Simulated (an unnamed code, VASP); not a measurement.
## SnS2 (Berndtite-2T) in two plane-wave programs

One calculation is typed for both programs; each brings its own data sets. How far apart do they land? The cell is taken from a series of runs on this material, whose earlier steps may have relaxed, scaled, displaced or heated it; both programs get it as it stands. Other levels of theory on this material are compared in a session of their own.

Program: the unnamed code. Level of theory: plane waves, with VASP 6.6.1 beside it; PBEsol with D3(BJ). Results are calculated unless marked as measured.

## 1. The starting structure

The structure is trigonal, space group P-3m1 (No. 164). Conventional cell: a = 3.626 Å, b = 3.626 Å, c = 5.573 Å, α = 90.00°, β = 90.00°, γ = 120.00°. S has 3 Sn at 2.56 Å nearest. Nearest to Sn lie 6 S at 2.56 Å. Farther neighbours and most contacts between anions are not listed.

Structure file:

```cif
data_structure
_symmetry_space_group_name_H-M 'P-3m1'
_symmetry_Int_Tables_number 164
_cell_length_a 3.6261
_cell_length_b 3.6261
_cell_length_c 5.5734
_cell_angle_alpha 90.000
_cell_angle_beta 90.000
_cell_angle_gamma 120.000
_cell_volume 63.46
loop_
_atom_site_label
_atom_site_type_symbol
_atom_site_symmetry_multiplicity
_atom_site_Wyckoff_symbol
_atom_site_fract_x
_atom_site_fract_y
_atom_site_fract_z
_atom_site_occupancy
S1 S 2 d 0.33333 0.66667 0.26441 1
Sn1 Sn 1 a 0.00000 0.00000 0.00000 1
```

## 2. The unnamed code: relaxation of cell and atoms, PBEsol with D3(BJ)

The unnamed code runs on its PAW soft_1 files.

The relaxed volume is the usual yardstick between codes: in a stiff, nearly cubic crystal its relative difference is about their pressure difference at one cell divided by the bulk modulus.

input.yaml

```yaml
crystal:
  lattice:
    - [3.6260966215, 0.0, 0.0]
    - [-1.8130483107, 3.1402917908, 0.0]
    - [0.0, 0.0, 5.5734019166]
  atoms:
    - { symbol: S, position: [0.3333333333, 0.6666666667, 0.2644108617] }
    - { symbol: S, position: [0.6666666667, 0.3333333333, 0.7355891383] }
    - { symbol: Sn, position: [0.0, 0.0, 0.0] }
kpoints:
  mp_grid: { grid: [9, 9, 6] }
hamiltonian:
  xc: pbesol
  dispersion: d3bj
  pseudopotentials: { kind: paw, paw: { folder: soft_1 }, xc_functional: pbe }
scf:
  occupations: { method: fixed }
output:
  forces: true
  stress: true
  eigenvalues: true
relax:
  adjacent_minimum: "off"
  f_tol: 0.001
  max_steps: 60
  cell: { stress_tol: 0.01 }
```

Started as:

```
> dft run input.yaml --threads 4 --pin off --max-ram 10240MiB --backend cpu --events-out ev --progress --plain --runs-dir out
```

Numbers of over 12 decimals in the logs are rounded to 6 here.

What it wrote:

```text
Engine: dft, x86_64-unknown-linux-gnu
Pseudopotentials: kind: paw
Pseudopotential: S, paw, valence charge 6, recommended cutoff 420 eV (normal), soft_1/S.paw
Pseudopotential: Sn, paw, valence charge 14, recommended cutoff 420 eV (normal), soft_1/Sn.paw
Functional definition: PBEsol
  exchange = pbesol_x
  correlation = pbesol_c
Crystal: 3 atoms, lattice volume = 63.464 Å³
Basis set: ecut = 420 eV, 1231 PW (Γ), exchange–correlation on 50×50×80 points (8 copies of the dense FFT grid, shifted against one another)
Bands: 17, of which v1, the nominal top of the filled ones, is band 13 counted from 1 (12 counted from 0)
Symmetry: 12 space group operations
Space group: P-3m1 (ITA 164), of the structure as read, at distance tolerance 4.0e-5 Å
k-points: 62 of 486
Non-local potential: S, projectors of the file, l = 0: 2, l = 1: 2, l = 2: 1
Non-local potential: Sn, projectors of the file, l = 0: 2, l = 1: 2, l = 2: 2, l = 3: 1
PAW form: soft (Blöchl's): semilocal exchange-correlation on the pseudo side does not see the compensation charge
PAW frozen core: S, regenerated for the run's functional, and the local potential with it (the file was generated under x = pbe(κ = 0.804, μ = 0.219515), c = pbe(β = 0.066725))
PAW frozen core: Sn, regenerated for the run's functional, and the local potential with it (the file was generated under x = pbe(κ = 0.804, μ = 0.219515), c = pbe(β = 0.066725))
PAW one-centre angular grid: S, 110 points (default); XC on 64 Gauss nodes
PAW one-centre angular grid: Sn, 590 points (default); XC on 64 Gauss nodes
Initial density: superposition of atomic densities (chi_scale 0.1, normalization cell, long waves kept (reshape's long-wave potential 0.06 eV rms))
Initial wavefunctions: pseudopotential atomic-orbital guess
Functional: x = pbesol(κ = 0.804, μ = 0.123457), c = pbesol(β = 0.046)
SCF iter   1: F=—  HF=-7722.005426 eV  |F-HF|=—  |Δ(HF+E_count)|=         —  Δρ=3.19e-2  dr2=8.03e-1  ethr=3.10e-3  ⟨swp⟩=5.0  Hψ=5194  notcnv=0  defer=113
preconditioner: auto → Resta (q_TF=auto, 2.351 Å⁻¹)  ε∞=3.1  [insulator: Δε(μ)=1.048 eV  Ē_g=16.217 eV  n_scr=22 (ndim 8)  ℏωp=23.8 eV  f_vac=0.000  ε∞_Penn≈3.1]
SCF iter   2: F=—  HF=-7721.813032 eV  |F-HF|=—  |Δ(HF+E_count)|=   1.92e-1  Δρ=1.65e-2  dr2=1.66e-1  ethr=3.09e-3  ⟨swp⟩=2.0  Hψ=1652  notcnv=0  defer=116
SCF iter   3: F=—  HF=-7721.780898 eV  |F-HF|=—  |Δ(HF+E_count)|=   3.21e-2  Δρ=3.25e-3  dr2=4.60e-3  ethr=6.37e-4  ⟨swp⟩=2.0  Hψ=1501  notcnv=0  defer=119
SCF iter   4: F=—  HF=-7721.781790 eV  |F-HF|=—  |Δ(HF+E_count)|=   8.92e-4  Δρ=8.17e-4  dr2=6.30e-4  ethr=1.77e-5  ⟨swp⟩=2.1  Hψ=1950  notcnv=0  defer=120
SCF iter   5: F=—  HF=-7721.781654 eV  |F-HF|=—  |Δ(HF+E_count)|=   1.36e-4  Δρ=2.52e-4  dr2=7.19e-5  ethr=2.42e-6  ⟨swp⟩=2.0  Hψ=1929  notcnv=0  defer=120
SCF iter   6: F=—  HF=-7721.781690 eV  |F-HF|=—  |Δ(HF+E_count)|=   3.64e-5  Δρ=1.65e-4  dr2=3.89e-5  ethr=2.77e-7  ⟨swp⟩=2.9  Hψ=2096  notcnv=0  defer=119
SCF iter   7: F=—  HF=-7721.781681 eV  |F-HF|=—  |Δ(HF+E_count)|=   9.65e-6  Δρ=5.52e-5  dr2=3.67e-6  ethr=1.50e-7  ⟨swp⟩=2.0  Hψ=1319  notcnv=0  defer=119
SCF iter   8: F=-7721.781680 eV  HF=-7721.781680 eV  |F-HF|=2.15e-8  |Δ(HF+E_count)|=   6.21e-7  Δρ=5.64e-6  dr2=2.87e-8  ethr=3.85e-10  ⟨swp⟩=9.0  Hψ=7525  notcnv=0
SCF 1 converged in 8 iterations: F = -7721.781680 eV  dr2 = 2.87e-8
  greatest PAW one-centre occupation: 0.994 electrons in one spin orbital (limit 2), on the Sn atom at site 2 (counted from 0), in its partial waves of l = 2
relax step   1: F+E_penalty+E_count = -7721.78168019 eV  Δ(F+E_penalty+E_count) = +0.000e0 eV  max|allowed force component| = 1.996e-4 eV/Å  Δτ_max = 0.0000 Å  P = +0.001 GPa  Ω = 63.464 Å³  (8 SCF iters, dr2 threshold 1.00e-7 eV, accepted)
Initial density: handed on by an earlier stage of this run
Initial wavefunctions: pseudopotential atomic-orbital guess (no wavefunctions were taken with the density)
iter 1 solved again at ethr=1.77e-6 eV; its pass at ethr=3.10e-3 eV (dr2=4.61e-4 eV) is discarded
SCF iter   1: F=—  HF=-7721.781677 eV  |F-HF|=—  |Δ(HF+E_count)|=         —  Δρ=7.21e-6  dr2=5.79e-8  ethr=1.77e-6  ⟨swp⟩=3.7  Hψ=8043  notcnv=0  defer=121
eigensolver tolerance schedule: the retry pair's looser diagonalisation over-reported the residual by 7952.95 of it (diagonalisation noise at an unbounded share of the residual, at the tolerance the schedule requests for it); recorded, not acted on — ethr = c·dr2/N_el stays at c = 1.0e-1
preconditioner: auto → Resta (q_TF=auto, 2.351 Å⁻¹)  ε∞=3.2  [insulator: Δε(μ)=0.970 eV  Ē_g=16.075 eV  n_scr=22 (ndim 8)  ℏωp=23.8 eV  f_vac=0.008  ε∞_Penn≈3.2]
SCF iter   2: F=—  HF=-7721.781680 eV  |F-HF|=—  |Δ(HF+E_count)|=   3.09e-6  Δρ=4.37e-6  dr2=1.29e-8  ethr=2.23e-10  ⟨swp⟩=3.8  Hψ=2745  notcnv=0  defer=112
SCF iter   3: F=—  HF=-7721.781680 eV  |F-HF|=—  |Δ(HF+E_count)|=   6.30e-9  Δρ=2.50e-6  dr2=4.51e-9  ethr=4.98e-11  ⟨swp⟩=2.9  Hψ=1929  notcnv=0  defer=112
SCF iter   4: F=—  HF=-7721.781680 eV  |F-HF|=—  |Δ(HF+E_count)|=   8.44e-9  Δρ=6.72e-7  dr2=3.79e-10  ethr=1.74e-11  ⟨swp⟩=2.0  Hψ=1500  notcnv=0  defer=112
SCF iter   5: F=—  HF=-7721.781680 eV  |F-HF|=—  |Δ(HF+E_count)|=  5.01e-10  Δρ=4.46e-7  dr2=1.16e-10  ethr=1.46e-12  ⟨swp⟩=2.1  Hψ=1470  notcnv=0  defer=112
SCF iter   6: F=-7721.781680 eV  HF=-7721.781680 eV  |F-HF|=9.09e-13  |Δ(HF+E_count)|=  2.46e-11  Δρ=4.85e-8  dr2=8.01e-13  ethr=1.00e-12  ⟨swp⟩=10.4  Hψ=8232  notcnv=0
SCF 2 converged in 6 iterations: F = -7721.781680 eV  dr2 = 8.01e-13
relax step   2: F+E_penalty+E_count = -7721.78168021 eV  Δ(F+E_penalty+E_count) = -1.113e-8 eV  max|allowed force component| = 1.915e-4 eV/Å  Δτ_max = 0.0000 Å  P = +0.000 GPa  Ω = 63.464 Å³  stress off target by 3.78e-4 GPa  SCF on the basis re-selected at this cell (its energy is not comparable with the rows above)  (6 SCF iters)
basis re-selected at this cell: Δ(F+E_penalty+E_count) = -1.113e-8 eV, ΔP = -0.000 GPa vs the last step (what re-selecting the basis moved, of the pressure what is left beyond the Pulay correction that the steps carried, after the strain that the cell walked since its last selection, with what the two solves' SCF thresholds leave and, on support functions, any second-order correction that the steps lacked; it is no m [...]
SCF converged after 6 iterations
Free energy (F): -7721.781680 eV
Harris-Foulkes:  -7721.781680 eV  (|F-HF|=9.09e-13)
Internal energy: -7721.781680 eV  (E = F + TS)
E sigma→0 (E₀):  -7721.781680 eV
Fermi energy:    7.729606 eV
--- Per-component energies (eV) ---
  E_band       = -96.669705
  E_kinetic    = 380.540938
  E_local      = -1589.361442  (includes V_loc(G=0)·N_el)
  E_nonlocal   = 217.043153
  E_hartree    = 743.440600
  E_xc         = -300.392210
  E_vxc        = -245.355422  (∫ρ·V_xc dr)
  E_paw        = -5482.987415  (= ΣΔE_a)
  E_vpaw       = -346.418421  (= ΣTr[D̂ρ^β])
  E_aug_tail   = 0.000295  (compensation charges beyond the density's cutoff)
  E_ewald      = -1689.555902
  E_disp       = -0.918435  (pairwise vdW)
  E_core_change = 0.408738  (= ΣΔE_core)
  E_smearing   = -0.000000  (= −TS)
  E_closure    = -0.000000  (closes the sum)
  Σ components = -7721.781680   (vs F -7721.781680, Δ=0.00e0)
--- Forces (eV/Å), atoms counted from 1 ---
  atom   1  S      0.00000000     0.00000000    -0.00019152
  atom   2  S     -0.00000000    -0.00000000     0.00019152
  atom   3  Sn     0.00000000    -0.00000000     0.00000000
  max |Σ_I F_I| component: 5.55e-17 eV/Å
--- Stress (GPa, compression-positive) ---
        0.000378       0.000000       0.000000
        0.000000       0.000378      -0.000000
        0.000000      -0.000000       0.000014
  P = ⅓ Tr σ = 0.0003 GPa (0.003 kbar)
--- Band table (eV; the first three rows and the last of 62) ---
  k-point 0: bands = [... 9 lower, 6.7857, 6.9659, 6.9659, 7.7296, 9.3049, 10.9198, 12.8715, 12.8715]
  k-point 1: bands = [... 9 lower, 6.7172, 7.0079, 7.0586, 7.0586, 9.8318, 10.9627, 12.7503, 12.7503]
  k-point 2: bands = [... 9 lower, 6.6426, 6.6426, 7.1828, 7.1828, 10.4794, 11.0396, 12.5267, 12.5267]
  k-point 61: bands = [... 9 lower, 3.0182, 3.5391, 7.2800, 7.2800, 10.6744, 12.5476, 12.5476, 14.2817]
--- Relaxed structure (1 steps of the walk, 1 accepted, 1 SCFs on fresh bases) ---
  F+E_penalty+E_count = -7721.78168021 eV   max|allowed force component| = 1.915e-4 eV/Å   (the final SCF, on the basis selected at the relaxed cell)
  cell:  # Å, volume = 63.4643 Å³
    - [3.626097, -2.8867500390123536e-11, 0.0]
    - [-1.813048, 3.140292, 0.0]
    - [0.0, 0.0, 5.5734019166]
  atoms:
    - { symbol: S, position: [0.333333, 0.666667, 0.264411] }
    - { symbol: S, position: [0.666667, 0.333333, 0.735589] }
    - { symbol: Sn, position: [0.0, 0.0, 0.0] }
```

Run time: 5.7 s. Hardware: 4 threads of AMD EPYC (Zen 3), shared host; peak memory 0.41 GiB.

(Continued in part 2 of 2.)

[Lines on the potential files, build, host, timing and source positions are cut from VASP's logs without a mark.]

[Logs are printed without paths, hosts, clocks, repeated set-up lines and the standing remarks that a program may print on its own settings, such as how far it seeks lower states.]

[Hosts, paths, dates, database ids (printed as entryN), source tags and the programs' standing remarks are cut or masked in the printed files.]

[VASP runs that did not converge can be left out without a line of their own.]
